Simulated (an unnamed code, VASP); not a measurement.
# GaN: VASP beside the unnamed code

One calculation is typed for both programs; each brings its own data sets. How far apart do they land? The cell is taken from a series of runs on this material, whose earlier steps may have relaxed, scaled, displaced or heated it; both programs get it as it stands.

Program: the unnamed code. Level of theory: plane waves, with VASP 6.6.1 beside it; PBE. Results are calculated unless marked as measured.

## 1. The starting structure

The structure is cubic, space group F-43m (No. 216). The conventional cell has a = 4.549 Å, b = 4.549 Å, c = 4.549 Å, α = 90.00°, β = 90.00°, γ = 90.00°. Nearest to Ga lie 4 N at 1.97 Å. N has 4 Ga at 1.97 Å nearest. Farther neighbours and most contacts between anions are not listed.

As a file:

```
Ga N
1.0
     0.00000    2.27441    2.27441
     2.27441    0.00000    2.27441
     2.27441    2.27441    0.00000
Ga N
1 1
Direct
  0.00000 0.00000 0.00000
  0.75000 0.75000 0.75000
```

## 2. VASP: relaxation of cell and atoms, PBE

The relaxed volume is the usual yardstick between codes: in a stiff, nearly cubic crystal its relative difference is about their pressure difference at one cell divided by the bulk modulus.

Lines of VASP's logs that name or quote its potential files are left out.

INCAR

```
SYSTEM = GaN
PREC = Accurate
ENCUT = 600
EDIFF = 1E-07
NELM = 120
ISMEAR = 0
SIGMA = 0.01
LREAL = .FALSE.
ALGO = Normal
GGA = PE
NBANDS = 15
LORBIT = 11
LWAVE = .FALSE.
LCHARG = .FALSE.
ISIF = 3
IBRION = 2
NSW = 80
EDIFFG = -0.005
LASPH = .TRUE.
GGA_COMPAT = .FALSE.
NELMIN = 4
EFERMI = MIDGAP
```

POSCAR

```
GaN
1.0
    0.0000000000      2.2744140000      2.2744140000
    2.2744140000      0.0000000000      2.2744140000
    2.2744140000      2.2744140000      0.0000000000
Ga N
1 1
Direct
    0.0000000000      0.0000000000      0.0000000000
    0.7500000000      0.7500000000      0.7500000000
```

KPOINTS

```
Automatic mesh
0
Gamma
12 12 12
0 0 0
```

PAW data sets: Ga_d and N (PBE family, release 64).

The run is started by

```
$ mpirun -np 1 vasp_std
```

Numbers of over 12 decimals in the logs are rounded to 6 here.

What it wrote:

```text
[banner, memory and clock lines left out]
running    1 mpi-ranks, on    1 nodes
 distrk:  each k-point on    1 cores,    1 groups
 distr:  one band on    1 cores,    1 groups

 POSCAR found type information on POSCAR GaN
 POSCAR found :  2 types and       2 ions
 LDA part: xc-table for (Slater+PW92), standard interpolation
 POSCAR, INCAR and KPOINTS ok, starting setup
 FFT: planning ... GRIDC
 FFT: planning ... GRID_SOFT
 FFT: planning ... GRID
 WAVECAR not read
 entering main loop
       N       E                     dE             d eps       ncg     rms          rms(c)
DAV:   1     0.890743472685E+02    0.89074E+02   -0.10333E+04  2415   0.227E+03
DAV:   2    -0.736249660521E+01   -0.96437E+02   -0.89334E+02  2468   0.359E+02
DAV:   3    -0.140242718717E+02   -0.66618E+01   -0.66238E+01  2475   0.810E+01
DAV:   4    -0.141115019782E+02   -0.87230E-01   -0.87205E-01  2674   0.101E+01
DAV:   5    -0.141126194853E+02   -0.11175E-02   -0.11175E-02  2678   0.999E-01    0.761E+00
DAV:   6    -0.121560593876E+02    0.19566E+01   -0.52285E+00  3248   0.420E+01    0.268E+00
DAV:   7    -0.121624074652E+02   -0.63481E-02   -0.32181E-01  2363   0.721E+00    0.174E+00
DAV:   8    -0.121592524213E+02    0.31550E-02   -0.66086E-02  2447   0.362E+00    0.803E-01
DAV:   9    -0.121548193810E+02    0.44330E-02   -0.15954E-02  3237   0.297E+00    0.209E-01
DAV:  10    -0.121551888098E+02   -0.36943E-03   -0.15445E-03  2520   0.575E-01    0.984E-02
DAV:  11    -0.121551109872E+02    0.77823E-04   -0.27537E-04  3240   0.281E-01    0.891E-03
DAV:  12    -0.121551173640E+02   -0.63769E-05   -0.28635E-05  2491   0.658E-02    0.820E-03
DAV:  13    -0.121551172338E+02    0.13024E-06   -0.14271E-06  2770   0.128E-02    0.205E-03
DAV:  14    -0.121551171718E+02    0.61988E-07   -0.53725E-08  1885   0.289E-03
   1 F= -.12155117E+02 E0= -.12155117E+02  d E =-.121551E+02
 curvature:   0.00 expect dE= 0.000E+00 dE for cont linesearch  0.000E+00
 trial: gam= 0.00000 g(F)=  0.691E-47 g(S)=  0.164E-04 ort = 0.000E+00 (trialstep = 0.100E+01)
 search vector abs. value=  0.164E-04
 bond charge predicted
       N       E                     dE             d eps       ncg     rms          rms(c)
DAV:   1    -0.121552942880E+02   -0.17705E-03   -0.21049E-03  2566   0.119E+00    0.810E-02
DAV:   2    -0.121551553971E+02    0.13889E-03   -0.19249E-04  2734   0.438E-01    0.364E-02
DAV:   3    -0.121551218237E+02    0.33573E-04   -0.33154E-05  2629   0.215E-01    0.911E-03
DAV:   4    -0.121551178005E+02    0.40232E-05   -0.44614E-06  2860   0.294E-02    0.105E-03
DAV:   5    -0.121551177968E+02    0.36835E-08   -0.22478E-07  2172   0.714E-03
   2 F= -.12155118E+02 E0= -.12155118E+02  d E =-.625003E-06
 trial-energy change:   -0.000001  1 .order    0.000000   -0.000016    0.000017
 step:   0.5298(harm=  0.4969)  dis= 0.00000  next Energy=   -12.155122 (dE=-0.445E-05)
 bond charge predicted
       N       E                     dE             d eps       ncg     rms          rms(c)
DAV:   1    -0.121551604599E+02   -0.42659E-04   -0.46746E-04  2587   0.562E-01    0.380E-02
DAV:   2    -0.121551298842E+02    0.30576E-04   -0.42723E-05  2713   0.206E-01    0.170E-02
DAV:   3    -0.121551223470E+02    0.75373E-05   -0.73332E-06  2629   0.101E-01    0.429E-03
DAV:   4    -0.121551212489E+02    0.10981E-05   -0.96855E-07  2881   0.136E-02    0.514E-04
DAV:   5    -0.121551211993E+02    0.49571E-07   -0.43460E-08  1346   0.328E-03
   3 F= -.12155121E+02 E0= -.12155121E+02  d E =-.402752E-05
 curvature:  -0.25 expect dE=-0.175E-09 dE for cont linesearch -0.175E-09
 trial: gam= 0.00000 g(F)=  0.182E-47 g(S)=  0.707E-09 ort =-0.108E-06 (trialstep = 0.906E+00)
 search vector abs. value=  0.807E-09
 reached required accuracy - stopping structural energy minimisation
```

OUTCAR, selected parts (step 2):

```text
ion  position               nearest neighbor table
   1  0.000  0.000  0.000-   2 1.97   2 1.97   2 1.97   2 1.97
   2  0.750  0.750  0.750-   1 1.97   1 1.97   1 1.97   1 1.97

  LATTYP: Found a face centered cubic cell.
 ALAT       =     4.5488280000

 Subroutine GETGRP returns: Found 24 space group operations
 (whereof 24 operations were pure point group operations)

The static configuration has the point symmetry T_d .

 Found     72 irreducible k-points:

   k-points           NKPTS =     72   k-points in BZ     NKDIM =     72   number of bands    NBANDS=     15

   dimension x,y,z NGX =    28 NGY =   28 NGZ =   28
   dimension x,y,z NGXF=    56 NGYF=   56 NGZF=   56

   ENCUT  =  600.0 eV  44.10 Ry    6.64 a.u.   6.42  6.42  6.42*2*pi/ulx,y,z

   NELECT =      18.0000    total number of electrons

 k-points in reciprocal lattice and weights: Automatic mesh
   0.00000000  0.00000000  0.00000000       0.001
   0.08333333  0.00000000  0.00000000       0.005
   0.16666667  0.00000000  0.00000000       0.005
   0.25000000  0.00000000  0.00000000       0.005
   0.33333333  0.00000000  0.00000000       0.005
   0.41666667  0.00000000  0.00000000       0.005
   0.50000000  0.00000000  0.00000000       0.002
   0.08333333  0.08333333  0.00000000       0.003
   0.16666667  0.08333333  0.00000000       0.014
[...]
-0.33333333  0.50000000  0.16666667       0.007
  -0.25000000  0.50000000  0.25000000       0.003

 average (electrostatic) potential at core
       1 -63.8191       2 -62.3605

 E-fermi :   5.7650

 k-point     1 :       0.0000    0.0000    0.0000
  band No.  band energies     occupation
    ...
      5      -8.1394      2.00000
      6      -8.1394      2.00000
      7       4.9903      2.00000
      8       4.9903      2.00000
      9       4.9903      2.00000
     10       6.5397      0.00000
     11      15.1223      0.00000
     12      15.1223      0.00000
     13      15.1223      0.00000
     14      22.2301      0.00000
    ...

 k-point     2 :       0.0833    0.0000    0.0000
  band No.  band energies     occupation
    ...
      5      -8.1403      2.00000
      6      -8.1403      2.00000
      7       4.1466      2.00000
      8       4.9176      2.00000
      9       4.9176      2.00000
     10       7.2229      0.00000
     11      14.7581      0.00000
     12      15.2364      0.00000
     13      15.2364      0.00000
     14      22.4437      0.00000
    ...

 k-point     3 :       0.1667    0.0000    0.0000
  band No.  band energies     occupation
    ...
      5      -8.1406      2.00000
      6      -8.1406      2.00000
      7       2.7168      2.00000
      8       4.7283      2.00000
      9       4.7283      2.00000
     10       8.1672      0.00000
     11      14.0852      0.00000
     12      15.4694      0.00000
     13      15.4694      0.00000
     14      21.5905      0.00000
    ...

  Total        0.0000988      0.0000988      0.0000988      0.0000000      0.0000000     -0.0000000
  in kB        0.0067316      0.0067316      0.0067316      0.0000000      0.0000000     -0.0000000
  external PRESSURE =       0.0067316 kB  Pullay stress =       0.0000000 kB

  energy-cutoff  :      600.00
  volume of cell :       23.52
      direct lattice vectors                 reciprocal lattice vectors
    -0.000000000  2.273976568  2.273976568    -0.219879135  0.219879135  0.219879135
     2.273976568  0.000000000  2.273976568     0.219879135 -0.219879135  0.219879135
     2.273976568  2.273976568  0.000000000     0.219879135  0.219879135 -0.219879135

 POSITION                                       TOTAL-FORCE (eV/Angst)
 -----------------------------------------------------------------------------------
      0.00000      0.00000      0.00000         0.000000      0.000000      0.000000
      3.41096      3.41096      3.41096        -0.000000     -0.000000     -0.000000
 -----------------------------------------------------------------------------------
    total drift:                               -0.000000     -0.000000     -0.000000

  FREE ENERGIE OF THE ION-ELECTRON SYSTEM (eV)
  ---------------------------------------------------
  free  energy   TOTEN  =       -12.1551211993 eV

  energy  without entropy=      -12.1551211993  energy(sigma->0) =      -12.15512120

 reached required accuracy - stopping structural energy minimisation

 total charge
# of ion       s       p       d       tot
------------------------------------------
    1        0.786   0.866  10.161  11.813
    2        1.223   2.488   0.000   3.711
--------------------------------------------------
tot          2.009   3.354  10.161  15.524

[... 3 further parts left out ...]
```

CONTCAR:

```
GaN
   1.00000000000000
    -0.0000000000000000    2.2739765683941529    2.2739765683941529
     2.2739765683941529    0.0000000000000000    2.2739765683941529
     2.2739765683941529    2.2739765683941529    0.0000000000000000
  Ga              N
     1     1
Direct
     0.0000000000000000    0.0000000000000000    0.0000000000000000
     0.7500000000000000    0.7500000000000000    0.7500000000000000
```

The run keeps the 24 symmetry operations of its start, so it cannot find a distortion of lower symmetry.

## 3. The unnamed code: relaxation of cell and atoms, PBE

The unnamed code runs on its PAW soft_1 files.

The same cell, functional and mesh now go to the unnamed code, which takes its cutoff from its data sets.

input.yaml

```yaml
crystal:
  lattice:
    - [0.0, 2.2744141177, 2.2744141177]
    - [2.2744141177, 0.0, 2.2744141177]
    - [2.2744141177, 2.2744141177, 0.0]
  atoms:
    - { symbol: Ga, position: [0.0, 0.0, 0.0] }
    - { symbol: "N", position: [0.75, 0.75, 0.75] }
kpoints:
  mp_grid: { grid: [12, 12, 12] }
hamiltonian:
  xc: pbe
  pseudopotentials: { kind: paw, paw: { folder: soft_1 } }
scf:
  occupations: { method: fixed }
  lower_state_search: "off"
output:
  forces: true
  stress: true
  eigenvalues: true
relax:
  adjacent_minimum: "off"
  f_tol: 0.001
  max_steps: 60
  cell: { stress_tol: 0.01 }
```

The run is started by

```
$ dft run input.yaml --threads 8 --pin off --max-ram 16384MiB --backend cpu --events-out ev --progress --plain --runs-dir out
```

What it wrote:

```text
Engine: dft, aarch64-unknown-linux-gnu
Pseudopotentials: kind: paw
Pseudopotential: Ga, paw, valence charge 13, recommended cutoff 420 eV (normal), soft_1/Ga.paw
Pseudopotential: N, paw, valence charge 5, recommended cutoff 420 eV (normal), soft_1/N.paw
Functional definition: PBE
  parameter kappa = 0.804
  parameter beta = 0.066725
  exchange = pbe_x(kappa = kappa, mu = beta*pi^2/3)
  correlation = pbe_c(beta = beta)
Crystal: 2 atoms, lattice volume = 23.531 Å³
Basis set: ecut = 420 eV, 459 PW (Γ), exchange–correlation on 48×48×48 points (8 copies of the dense FFT grid, shifted against one another)
Bands: 13, of which v1, the nominal top of the filled ones, is band 9 counted from 1 (8 counted from 0)
Symmetry: 24 space group operations
Space group: F-43m (ITA 216), of the structure as read, at distance tolerance 2.9e-5 Å
k-points: 72 of 1728 (time reversal used)
Non-local potential: Ga, projectors of the file, l = 0: 2, l = 1: 2, l = 2: 3, l = 3: 1
Non-local potential: N, projectors of the file, l = 0: 2, l = 1: 2, l = 2: 1
PAW form: soft (Blöchl's): semilocal exchange-correlation on the pseudo side does not see the compensation charge
PAW one-centre angular grid: Ga, 590 points (default); XC on 64 Gauss nodes
PAW one-centre angular grid: N, 110 points (default); XC on 64 Gauss nodes
Initial density: superposition of atomic densities (chi_scale 0.1, normalization cell, long waves kept (reshape's long-wave potential 0.00 eV rms))
Initial wavefunctions: pseudopotential atomic-orbital guess
Functional: x = pbe(κ = 0.804, μ = 0.219515), c = pbe(β = 0.066725)
SCF iter   1: F=—  HF=-4168.554885 eV  |F-HF|=—  |Δ(HF+E_count)|=         —  Δρ=1.08e-1  dr2=2.40e0  ethr=3.10e-3  ⟨swp⟩=4.0  Hψ=4108  notcnv=0  defer=117
preconditioner: auto → none  [insulator: Δε(μ)=2.360 eV  Ē_g=18.899 eV  n_scr=8 (ndim 8)  ℏωp=32.5 eV  f_vac=0.000  ε∞_Penn≈4.0]
SCF iter   2: F=—  HF=-4168.045260 eV  |F-HF|=—  |Δ(HF+E_count)|=   5.10e-1  Δρ=6.08e-2  dr2=5.45e-1  ethr=3.10e-3  ⟨swp⟩=2.1  Hψ=2350  notcnv=0  defer=24
SCF iter   3: F=—  HF=-4167.919392 eV  |F-HF|=—  |Δ(HF+E_count)|=   1.26e-1  Δρ=2.00e-2  dr2=4.77e-2  ethr=3.03e-3  ⟨swp⟩=2.0  Hψ=1341  notcnv=0  defer=142
SCF iter   4: F=—  HF=-4167.915936 eV  |F-HF|=—  |Δ(HF+E_count)|=   3.46e-3  Δρ=8.08e-3  dr2=6.86e-3  ethr=2.65e-4  ⟨swp⟩=2.1  Hψ=1880  notcnv=0  defer=142
SCF iter   5: F=—  HF=-4167.913003 eV  |F-HF|=—  |Δ(HF+E_count)|=   2.93e-3  Δρ=8.70e-4  dr2=8.04e-5  ethr=3.81e-5  ⟨swp⟩=2.0  Hψ=1711  notcnv=0  defer=142
SCF iter   6: F=—  HF=-4167.913037 eV  |F-HF|=—  |Δ(HF+E_count)|=   3.31e-5  Δρ=2.46e-4  dr2=7.57e-6  ethr=4.46e-7  ⟨swp⟩=2.0  Hψ=1723  notcnv=0  defer=142
SCF iter   7: F=-4167.913037 eV  HF=-4167.913037 eV  |F-HF|=6.21e-8  |Δ(HF+E_count)|=   8.70e-7  Δρ=2.63e-5  dr2=8.02e-8  ethr=5.56e-10  ⟨swp⟩=5.7  Hψ=5397  notcnv=0
SCF 1 converged in 7 iterations: F = -4167.913037 eV  dr2 = 8.02e-8
  greatest PAW one-centre occupation: 0.995 electrons in one spin orbital (limit 2), on the Ga atom at site 0 (counted from 0), in its partial waves of l = 2
relax step   1: F+E_penalty+E_count = -4167.91303735 eV  Δ(F+E_penalty+E_count) = +0.000e0 eV  max|allowed force component| = 4.626e-17 eV/Å  Δτ_max = 0.0000 Å  P = +0.006 GPa  Ω = 23.531 Å³  (7 SCF iters, dr2 threshold 1.00e-7 eV, accepted)
Initial density: handed on by an earlier stage of this run
Initial wavefunctions: pseudopotential atomic-orbital guess (no wavefunctions were taken with the density)
iter 1 solved again at ethr=2.94e-8 eV; its pass at ethr=3.10e-3 eV (dr2=5.29e-6 eV) is discarded
SCF iter   1: F=—  HF=-4167.913034 eV  |F-HF|=—  |Δ(HF+E_count)|=         —  Δρ=2.63e-5  dr2=8.02e-8  ethr=2.94e-8  ⟨swp⟩=3.2  Hψ=6707  notcnv=0  defer=132
preconditioner: auto → none  [insulator: Δε(μ)=1.541 eV  Ē_g=18.546 eV  n_scr=8 (ndim 8)  ℏωp=32.5 eV  f_vac=0.002  ε∞_Penn≈4.1]
SCF iter   2: F=—  HF=-4167.913037 eV  |F-HF|=—  |Δ(HF+E_count)|=   3.05e-6  Δρ=6.77e-6  dr2=1.45e-8  ethr=4.46e-10  ⟨swp⟩=2.0  Hψ=1578  notcnv=0  defer=93
SCF iter   3: F=—  HF=-4167.913037 eV  |F-HF|=—  |Δ(HF+E_count)|=   1.13e-9  Δρ=4.18e-6  dr2=2.06e-9  ethr=8.04e-11  ⟨swp⟩=2.1  Hψ=1155  notcnv=0  defer=94
SCF iter   4: F=—  HF=-4167.913037 eV  |F-HF|=—  |Δ(HF+E_count)|=   1.09e-9  Δρ=1.81e-6  dr2=6.69e-10  ethr=1.14e-11  ⟨swp⟩=2.0  Hψ=1519  notcnv=0  defer=94
SCF iter   5: F=—  HF=-4167.913037 eV  |F-HF|=—  |Δ(HF+E_count)|=  1.66e-10  Δρ=2.70e-7  dr2=9.03e-12  ethr=3.72e-12  ⟨swp⟩=2.0  Hψ=1503  notcnv=0  defer=94
SCF iter   6: F=-4167.913037 eV  HF=-4167.913037 eV  |F-HF|=0.00e0  |Δ(HF+E_count)|=  1.36e-11  Δρ=3.87e-8  dr2=2.37e-13  ethr=1.00e-12  ⟨swp⟩=4.9  Hψ=5240  notcnv=0
SCF 2 converged in 6 iterations: F = -4167.913037 eV  dr2 = 2.37e-13
relax step   2: F+E_penalty+E_count = -4167.91303739 eV  Δ(F+E_penalty+E_count) = -4.202e-8 eV  max|allowed force component| = 5.089e-17 eV/Å  Δτ_max = 0.0000 Å  P = +0.004 GPa  Ω = 23.531 Å³  stress off target by 4.37e-3 GPa  SCF on the basis re-selected at this cell (its energy is not comparable with the rows above)  (6 SCF iters)
basis re-selected at this cell: Δ(F+E_penalty+E_count) = -4.202e-8 eV, ΔP = -0.002 GPa vs the last step (what re-selecting the basis moved, of the pressure what is left beyond the Pulay correction that the steps carried, after the strain that the cell walked since its last selection, with what the two solves' SCF thresholds leave and, on support functions, any second-order correction that the steps lacked; it is no m [...]
SCF converged after 6 iterations
Free energy (F): -4167.913037 eV
Harris-Foulkes:  -4167.913037 eV  (|F-HF|=0.00e0)
Internal energy: -4167.913037 eV  (E = F + TS)
E sigma→0 (E₀):  -4167.913037 eV
Fermi energy:    9.223715 eV
--- Per-component energies (eV) ---
  E_band       = -12.470517
  E_kinetic    = 239.704280
  E_local      = -1436.116830  (includes V_loc(G=0)·N_el)
  E_nonlocal   = -54.831713
  E_hartree    = 902.512747
  E_xc         = -121.961750
  E_vxc        = -130.459411  (∫ρ·V_xc dr)
  E_paw        = -2124.382217  (= ΣΔE_a)
  E_vpaw       = -435.793095  (= ΣTr[D̂ρ^β])
  E_aug_tail   = 0.000745  (compensation charges beyond the density's cutoff)
  E_ewald      = -1572.838299
  E_smearing   = -0.000000  (= −TS)
  E_closure    = 0.000000  (closes the sum)
  Σ components = -4167.913037   (vs F -4167.913037, Δ=0.00e0)
--- Forces (eV/Å), atoms counted from 1 ---
  atom   1  Ga     0.00000000    -0.00000000     0.00000000
  atom   2  N      0.00000000    -0.00000000    -0.00000000
  max |Σ_I F_I| component: 2.68e-16 eV/Å
--- Stress (GPa, compression-positive) ---
        0.004371      -0.000000      -0.000000
        0.000000       0.004371       0.000000
       -0.000000       0.000000       0.004371
  P = ⅓ Tr σ = 0.0044 GPa (0.044 kbar)
--- Band table (eV; the first three rows and the last of 72) ---
  k-point 0: bands = [... 5 lower, -3.9484, 9.2237, 9.2237, 9.2237, 10.7650, 19.3677, 19.3677, 19.3677]
  k-point 1: bands = [... 5 lower, -3.9493, 8.3791, 9.1512, 9.1512, 11.4496, 19.0004, 19.4814, 19.4814]
  k-point 2: bands = [... 5 lower, -3.9496, 6.9498, 8.9620, 8.9620, 12.3945, 18.3225, 19.7127, 19.7127]
  k-point 71: bands = [... 5 lower, -1.9924, 3.6337, 5.6539, 5.7229, 15.3888, 17.3338, 19.2756, 20.2192]
--- Relaxed structure (1 steps of the walk, 1 accepted, 1 SCFs on fresh bases) ---
  F+E_penalty+E_count = -4167.91303739 eV   max|allowed force component| = 5.089e-17 eV/Å   (the final SCF, on the basis selected at the relaxed cell)
  cell:  # Å, volume = 23.5309 Å³
    - [0.0, 2.2744141177, 2.2744141177]
    - [2.2744141177, 0.0, 2.2744141177]
    - [2.2744141177, 2.2744141177, 0.0]
  atoms:
    - { symbol: Ga, position: [0.0, 0.0, 0.0] }
    - { symbol: N, position: [0.750000, 0.750000, 0.750000] }
```

Wall time 0.87 s (8 threads of Arm Neoverse V2, shared host); peak memory 0.34 GiB.

## 4. Comparison

Known differences besides the potentials themselves: fixed occupations in the unnamed code, narrow Gaussian smearing in VASP; the cutoff is 420 eV in the unnamed code and 600 eV in VASP; the unnamed code adds a Pulay correction to the stress that steers its cell, VASP none. Total energies have different zeros and are not compared.

The two programs side by side:

| quantity | unnamed code | VASP | difference |
| --- | --- | --- | --- |
| volume (Å³) | 23.53 | 23.52 | +0.06 % |
| edge a after relaxation, in the typed setting (Å) | 3.216 | 3.216 | +0.02 % |

## 5. Summary of results

| Quantity | Value |
| --- | --- |
| difference in volume (relaxation of cell and atoms, PBE) | 0.058 % |

**Reading.** The difference in volume is 0.058 % (relaxation of cell and atoms, PBE), within the 1.2 % picked in this series as the mark of a large difference, as far as the stopping tolerances let one tell. 1 further pair of this series is not shown here. Such differences can come from data sets, numerical settings and the points named under the comparisons, not from the functional's error against experiment.

[Lines on the potential files, build, host, timing and source positions are cut from VASP's logs without a mark.]

[Logs are printed without paths, hosts, clocks, repeated set-up lines and the standing remarks that a program may print on its own settings, such as how far it seeks lower states.]

[Hosts, paths, dates, database ids (printed as entryN), source tags and the programs' standing remarks are cut or masked in the printed files.]

[VASP runs that did not converge can be left out without a line of their own.]
